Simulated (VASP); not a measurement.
# Ac (Fm-3m) in VASP: settings compared

One crystal, Ac, is run at these levels: optPBE-vdW, PBE; tasks: relaxation of cell and atoms, single point.

Program: VASP 6.6.1. These are calculated values, not measurements. Logs are shortened: lines on timing, memory, paths and dates and some standing lists are left out, and cuts for length are marked.

## (1) The structure

Symmetry: Fm-3m, No. 225, cubic system. Conventional cell: a = 5.311 Å, b = 5.311 Å, c = 5.311 Å, α = 90.00°, β = 90.00°, γ = 90.00°. Ac (site symmetry m-3m) is surrounded by 12 Ac at 3.76 Å.

## (2) Relaxation of cell and atoms, optPBE-vdW

File run.py:

```python
from ase.calculators.vasp import Vasp
from ase.io import read

atoms = read('POSCAR')
calc = Vasp(
    directory='calc',
    xc='optpbe-vdw',
    pp='PBE',
    setups='recommended',
    prec='Accurate',
    encut=600,
    ediff=1e-06,
    ismear=0,
    sigma=0.01,
    lreal=False,
    lasph=True,
    nelm=80,
    algo='Normal',
    isif=3,
    lwave=False,
    lcharg=False,
    ibrion=2,
    nsw=60,
    ediffg=-0.01,
    kpts=[9, 9, 9],
    gamma=True,
)
atoms.calc = calc

print('energy (eV):', atoms.get_potential_energy())
print('free energy (eV):', atoms.get_potential_energy(force_consistent=True))
print('forces (eV/A):')
print(atoms.get_forces())
print('stress (eV/A^3, Voigt):', atoms.get_stress())
print('Fermi level (eV):', calc.get_fermi_level())
print('cell (A, degrees):', atoms.cell.cellpar())
print('volume (A^3):', atoms.get_volume())
print('scaled positions:')
print(atoms.get_scaled_positions())
```

File POSCAR:

```
Ac
1.0
    0.0000000000      2.6555000000      2.6555000000
    2.6555000000      0.0000000000      2.6555000000
    2.6555000000      2.6555000000      0.0000000000
Ac
1
Direct
    0.0000000000      0.0000000000      0.0000000000
```

Potentials or basis: VASP PAW PBE potentials, release 64 (Ac).

The run is started by

```
> python run.py
```

The log of the run:

```text
<dir> UserWarning: vdW has been enabled, however no location for the vdw_kernel.bindat file has been specified. Set ASE_VASP_VDW environment variable to copy the vdW kernel.
  warnings.warn(
energy (eV): -0.8378442
free energy (eV): -0.83787314
forces (eV/A):
[[0. 0. 0.]]
stress (eV/A^3, Voigt): [-0.00011673 -0.00011673 -0.00011673 -0.         -0.         -0.        ]
Fermi level (eV): 6.05590504
cell (A, degrees): [ 4.00864057  4.00864057  4.00864057 60.         60.         60.        ]
volume (A^3): 45.54873858027309
scaled positions:
[[0. 0. 0.]]
```

OUTCAR:

```text
ENCUT = 600.000000
   EDIFF = 1.00e-06
   EDIFFG = -1.00e-02
   GGA = OR
   PREC = Accurate
   IBRION = 2
   ISIF = 3
   ISMEAR = 0
   NELM = 80
   NSW = 60
   LASPH = .TRUE.
   LREAL = .FALSE.

 ion  position               nearest neighbor table
   1  0.000  0.000  0.000-

  LATTYP: Found a face centered cubic cell.
 ALAT       =     5.3110000000

  Lattice vectors:

 A1 = (   0.0000000000,   2.6555000000,   2.6555000000)
 A2 = (   2.6555000000,   0.0000000000,   2.6555000000)
 A3 = (   2.6555000000,   2.6555000000,   0.0000000000)

Analysis of symmetry for initial positions (statically):
=====================================================================
 Subroutine PRICEL returns:
 Original cell was already a primitive cell.

 Routine SETGRP: Setting up the symmetry group for a
 face centered cubic supercell.

 Subroutine GETGRP returns: Found 48 space group operations
 (whereof 48 operations were pure point group operations)
 out of a pool of 48 trial point group operations.

The static configuration has the point symmetry O_h .

Analysis of symmetry for dynamics (positions and initial velocities):
=====================================================================
 Subroutine PRICEL returns:
 Original cell was already a primitive cell.

 Routine SETGRP: Setting up the symmetry group for a
 face centered cubic supercell.

 Subroutine GETGRP returns: Found 48 space group operations
 (whereof 48 operations were pure point group operations)
 out of a pool of 48 trial point group operations.

The dynamic configuration has the point symmetry O_h .

 Subroutine INISYM returns: Found 48 space group operations
 (whereof 48 operations are pure point group operations),
 and found     1 'primitive' translations

----------------------------------------------------------------------------------------

                                     Primitive cell

  volume of cell :      37.4515

  direct lattice vectors                    reciprocal lattice vectors
     0.000000000  2.655500000  2.655500000    -0.188288458  0.188288458  0.188288458
     2.655500000  0.000000000  2.655500000     0.188288458 -0.188288458  0.188288458
     2.655500000  2.655500000  0.000000000     0.188288458  0.188288458 -0.188288458

  length of vectors
     3.755444115  3.755444115  3.755444115     0.326125176  0.326125176  0.326125176

  position of ions in fractional coordinates (direct lattice)
     0.000000000  0.000000000  0.000000000

  ion indices of the primitive-cell ions
   primitive index   ion index
                 1           1

----------------------------------------------------------------------------------------

 KPOINTS: KPOINTS created by Atomic Simulation Env

Automatic generation of k-mesh.
 Grid dimensions read from file:
 generate k-points for:    9    9    9

 Generating k-lattice:

  Cartesian coordinates                     Fractional coordinates (reciprocal lattice)
    -0.020920940  0.020920940  0.020920940     0.111111111  0.000000000  0.000000000
     0.020920940 -0.020920940  0.020920940     0.000000000  0.111111111  0.000000000
     0.020920940  0.020920940 -0.020920940     0.000000000  0.000000000  0.111111111

  Length of vectors
     0.036236131  0.036236131  0.036236131

  Shift w.r.t. Gamma in fractional coordinates (k-lattice)
     0.000000000  0.000000000  0.000000000

 Subroutine IBZKPT returns following result:
 ===========================================

 Found     35 irreducible k-points:

 Following reciprocal coordinates:
            Coordinates               Weight
  0.000000  0.000000  0.000000      1.000000
  0.111111  0.000000  0.000000      8.000000
  0.222222  0.000000  0.000000      8.000000
  0.333333  0.000000  0.000000      8.000000
  0.444444  0.000000  0.000000      8.000000
  0.111111  0.111111  0.000000      6.000000
[... 16 lines left out ...]
 -0.333333  0.333333  0.000000     12.000000
  0.444444  0.444444  0.000000      6.000000
 [... further k-points ...]
   k-points           NKPTS =     35   k-points in BZ     NKDIM =     35   number of bands    NBANDS=      9
   number of dos      NEDOS =    301   number of ions     NIONS =      1
   total plane-waves  NPLWV =  27000
   dimension x,y,z NGX =    30 NGY =   30 NGZ =   30
   dimension x,y,z NGXF=    60 NGYF=   60 NGZF=   60
   ions per type =               1
   NGX,Y,Z   is equivalent  to a cutoff of  13.28, 13.28, 13.28 a.u.
   NGXF,Y,Z  is equivalent  to a cutoff of  26.56, 26.56, 26.56 a.u.
 SYSTEM =  unknown system
   PREC   = accura    normal or accurate (medium, high low for compatibility)
   ISTART =      0    job   : 0-new  1-cont  2-samecut
   ICHARG =      2    charge: 1-file 2-atom 10-const
   ISPIN  =      1    spin polarized calculation?
   LNONCOLLINEAR =      F non collinear calculations
   LSORBIT =      F    spin-orbit coupling
   LASPH  =      T    aspherical Exc in radial PAW
   ENCUT  =  600.0 eV  44.10 Ry    6.64 a.u.   7.50  7.50  7.50*2*pi/ulx,y,z
   NELM   =     80;   NELMIN=  2; NELMDL= -5     # of ELM steps
   EDIFF  = 0.1E-05   stopping-criterion for ELM
   LREAL  =      F    real-space projection
   EDIFFG = -.1E-01   stopping-criterion for IOM
   NSW    =     60    number of steps for IOM
   IBRION =      2    ionic relax: 0-MD 1-quasi-New 2-CG
   NFREE  =      1    steps in history (QN), initial steepest desc. (CG)
   ISIF   =      3    stress and relaxation
   ISYM   =      2    0-nonsym 1-usesym 2-fastsym
   POTIM  = 0.5000    time-step for ionic-motion
   TEBEG  =    0.0;   TEEND  =   0.0 temperature during run
   PSTRESS=    0.0 pullay stress
   NELECT =      11.0000    total number of electrons
   NUPDOWN=      -1.0000    fix difference up-down
   EMIN   =  10.00;   EMAX   =-10.00  energy-range for DOS
   EFERMI =   0.00;   METHOD = LEGACY
   ISMEAR =     0;   SIGMA  =   0.01  broadening in eV -4-tet -1-fermi 0-gaus
   EFERMI_NEDOS =   21; number of points for ismear=-14 and -15
   IALGO  =     38    algorithm
   IMIX   =      4    mixing-type and parameters
     AMIX     =   0.40;   BMIX     =  1.00
     AMIX_MAG =   1.60;   BMIX_MAG =  1.00
  volume/ion in A,a.u.               =      37.45       252.74
  Fermi-wavevector in a.u.,A,eV,Ry     =   1.088218  2.056435 16.112283  1.184219
  Thomas-Fermi vector in A             =   2.224395
   LORBIT       =      0    0 simple, 1 ext, 2 COOP (PROOUT), +10 PAW based schemes
   GGA     = OR    functional components
   LHFCALC =     F    Hartree Fock is set to
   AEXX    =    0.0000 exact exchange contribution
   IVDW_NL    =     1    kernel type
   BPARAM     = 6.3000
   IVDW    =     0    specifies the selected vdW correction
   LEPSILON=     F    determine dielectric tensor
   LRPA    =     F    only Hartree local field effects (RPA)
 conjugate gradient relaxation of ions
 non-spin polarized calculation
 Gauss-broadening in eV      SIGMA  =   0.01
  energy-cutoff  :      600.00
  volume of cell :       37.45
 maximum number of plane-waves:      1272
 NGX is ok and might be reduce to    30
   NGX = 15   NGY = 15   NGZ = 15

--------------------------------------- Ionic step        1  -------------------------------------------

 number of electron      10.9999999 magnetization

 Free energy of the ion-electron system (eV)
  ---------------------------------------------------
  ext. energy  EPLUGINS =         0.00000000
  ---------------------------------------------------
  free energy    TOTEN  =        -0.68696742 eV

  energy without entropy =       -0.68647567  energy(sigma->0) =       -0.68672154

 E-fermi :   7.7207     XC(G=0): -10.1389

 val. band max:        7.5843186581   @ k =  -0.4444   0.2222   0.1111
 cond. band min:       7.7231111353   @ k =  -0.4444   0.2222   0.0000
 fundamental gap:      0.1387924772
 Fermi energy:         7.7206781155

 k-point     1 :       0.0000    0.0000    0.0000
  band No.  band energies     occupation
      1     -27.7303      2.00000
      2      -6.4907      2.00000
      3      -6.4907      2.00000
      4      -6.4907      2.00000
      5       3.4636      2.00000
      6       9.3766      0.00000
      7       9.3766      0.00000
      8       9.3766      0.00000
      9      10.1042      0.00000
[... 347 lines left out ...]
Total vdW correction in eV:      2.0704621

--------------------------------------- Ionic step        3  -------------------------------------------

 number of electron      11.0000001 magnetization

 Free energy of the ion-electron system (eV)
  ---------------------------------------------------
  ext. energy  EPLUGINS =         0.00000000
  ---------------------------------------------------
  free energy    TOTEN  =        -0.83787314 eV

  energy without entropy =       -0.83781526  energy(sigma->0) =       -0.83784420

 E-fermi :   6.0559     XC(G=0):  -9.3117

 val. band max:        6.0450171873   @ k =  -0.4444   0.2222   0.0000
 cond. band min:       6.1217864463   @ k =  -0.4444   0.2222   0.1111
 fundamental gap:      0.0767692590
 Fermi energy:         6.0559050368

 k-point     1 :       0.0000    0.0000    0.0000
  band No.  band energies     occupation
      1     -29.6093      2.00000
      2      -8.7454      2.00000
      3      -8.7454      2.00000
      4      -8.7454      2.00000
      5       1.9087      2.00000
      6       7.5772      0.00000
      7       7.5772      0.00000
      8       7.5772      0.00000
      9       8.7279      0.00000
[... 304 lines left out ...]
  FREE ENERGIE OF THE ION-ELECTRON SYSTEM (eV)
  ---------------------------------------------------
  free  energy   TOTEN  =        -0.8378731433 eV

  energy  without entropy=       -0.8378152616  energy(sigma->0) =       -0.83784420

Total vdW correction in eV:      2.0576145

 reached required accuracy - stopping structural energy minimisation
```

INCAR:

```text
AGGAC = 0.000000
ENCUT = 600.000000
SIGMA = 0.010000
EDIFF = 1.00e-06
EDIFFG = -1.00e-02
ALGO = Normal
GGA = OR
PREC = Accurate
IBRION = 2
ISIF = 3
ISMEAR = 0
NELM = 80
NSW = 60
LASPH = .TRUE.
LCHARG = .FALSE.
LUSE_VDW = .TRUE.
LWAVE = .FALSE.
LREAL = .FALSE.
```

It took 4 min on 1 thread of Intel Xeon Platinum 8375C at 2.90GHz (Ice Lake), shared host; peak memory 0.37 GiB.

What came out:

```
Free energy                            : -0.8379 eV
Relaxed volume                         : 45.55 Å³/atom
Relaxed cell                           : a = 4.009 Å, b = 4.009 Å, c = 4.009 Å, α = 60.00°, β = 60.00°, γ = 60.00°
Space group after relaxing (to 0.05 Å) : Fm-3m (No. 225)
Energy gained by relaxing              : 150.9 meV/atom
Ionic steps                            : 3
Pressure after relaxing                : 0.0 GPa
Band gap on the k mesh                 : none (metal or under the smearing width)
```

Step by step:
```
step  energy change (eV)  largest force (eV/Å)  pressure (GPa)  volume (Å³)
   1              0.0000                0.0000            6.54        37.45
   2             -0.1497                0.0000           -0.46        46.37
   3             -0.1509                0.0000            0.02        45.55
```

Final structure:
```
CELL_PARAMETERS angstrom
0.00000 2.83454 2.83454
2.83454 0.00000 2.83454
2.83454 2.83454 0.00000
ATOMIC_POSITIONS crystal
Ac 0.00000 0.00000 0.00000
```

Levels at points of the mesh, in eV from the Fermi level:
```tsv
k point	band 2	band 3	band 4	band 5	band 6	band 7	band 8	band 9
(0.00, 0.00, 0.00)	-14.80	-14.80	-14.80	-4.15	1.52	1.52	1.52	2.67
```

Caveat: the volume moved by over 15 % at a fixed basis, so the end points are rough; the PAW data sets were made with another functional, which shifts forces and pressure a little; spin-orbit coupling is left out, which moves the levels of the heavy elements; the volume moved by +22 % from the deposited cell, more than functionals usually miss. Zero-point motion and thermal expansion aren't in these numbers.

## (3) Single point, PBE

File INCAR:

```
PREC = Accurate ; ENCUT = 520
EDIFF = 1E-6 ; ISMEAR = 0
SIGMA = 0.05 ; LREAL = False
LASPH = True ; NELM = 100
ALGO = Fast ; ISIF = 2
LWAVE = False ; LCHARG = True
GGA = PE ; LELF = True
LVHAR = True ; NBANDS = 12
```

File KPOINTS:

```
regular mesh
0
Gamma
  9 9 9
```

POSCAR is that of step 2.

Potentials or basis: VASP PAW PBE potentials, release 64 (Ac).

The run is started by

```
> cat potpaw_PBE.64/Ac/POTCAR > POTCAR
> mpirun -np 1 vasp_std > vasp.out
```

Wall time 48 s (1 thread of AMD EPYC 7R13 (Zen 3), shared host); peak memory 0.14 GiB.

It converged, with:

```yaml
Free_energy: -3.9066 eV
Pressure: 6.2 GPa
Band_gap_on_the_k_mesh: none (metal or under the smearing width)
```

Levels at points of the mesh, in eV from the Fermi level:
| k point | band 2 | band 3 | band 4 | band 5 | band 6 | band 7 | band 8 | band 9 |
| --- | --- | --- | --- | --- | --- | --- | --- | --- |
| (0.00, 0.00, 0.00) | -14.11 | -14.11 | -14.11 | -4.28 | 1.69 | 1.69 | 1.69 | 2.43 |

Caveat: spin-orbit coupling is left out, which moves the levels of the heavy elements.

## (4) Single point, PBE

File run.py:

```python
from ase.calculators.vasp import Vasp
from ase.dft.bandgap import bandgap
from ase.io import read

atoms = read('POSCAR')
calc = Vasp(
    directory='calc',
    xc='pbe',
    pp='PBE',
    setups='recommended',
    prec='Accurate',
    encut=520,
    ediff=1e-06,
    ismear=0,
    sigma=0.05,
    lreal=False,
    lasph=True,
    nelm=60,
    algo='Normal',
    isif=2,
    lwave=False,
    lcharg=False,
    kpts=[9, 9, 9],
    gamma=True,
    nbands=12,
)
atoms.calc = calc

print('energy (eV):', atoms.get_potential_energy())
print('free energy (eV):', atoms.get_potential_energy(force_consistent=True))
print('forces (eV/A):')
print(atoms.get_forces())
print('stress (eV/A^3, Voigt):', atoms.get_stress())
print('Fermi level (eV):', calc.get_fermi_level())
gap, top, bottom = bandgap(calc)
print('band gap (eV):', gap, 'from (spin, k, band)', top, 'to', bottom)
```

POSCAR is that of step 3.

The run is started by

```
> python run.py
```

It took 30 s on 1 thread of AMD EPYC 7R13 (Zen 3), shared host; peak memory 0.14 GiB.

Results (log left out):

| Item | Value |
| --- | --- |
| Free energy | -3.9066 eV |
| Pressure | 6.2 GPa |
| Band gap on the k mesh | none (metal or under the smearing width) |

Levels at points of the mesh, in eV from the Fermi level:
```
           k point  band 2  band 3  band 4  band 5  band 6  band 7  band 8  band 9
(0.00, 0.00, 0.00)  -14.11  -14.11  -14.11   -4.28    1.69    1.69    1.69    2.43
```

Caveat: spin-orbit coupling is left out, which moves the levels of the heavy elements.
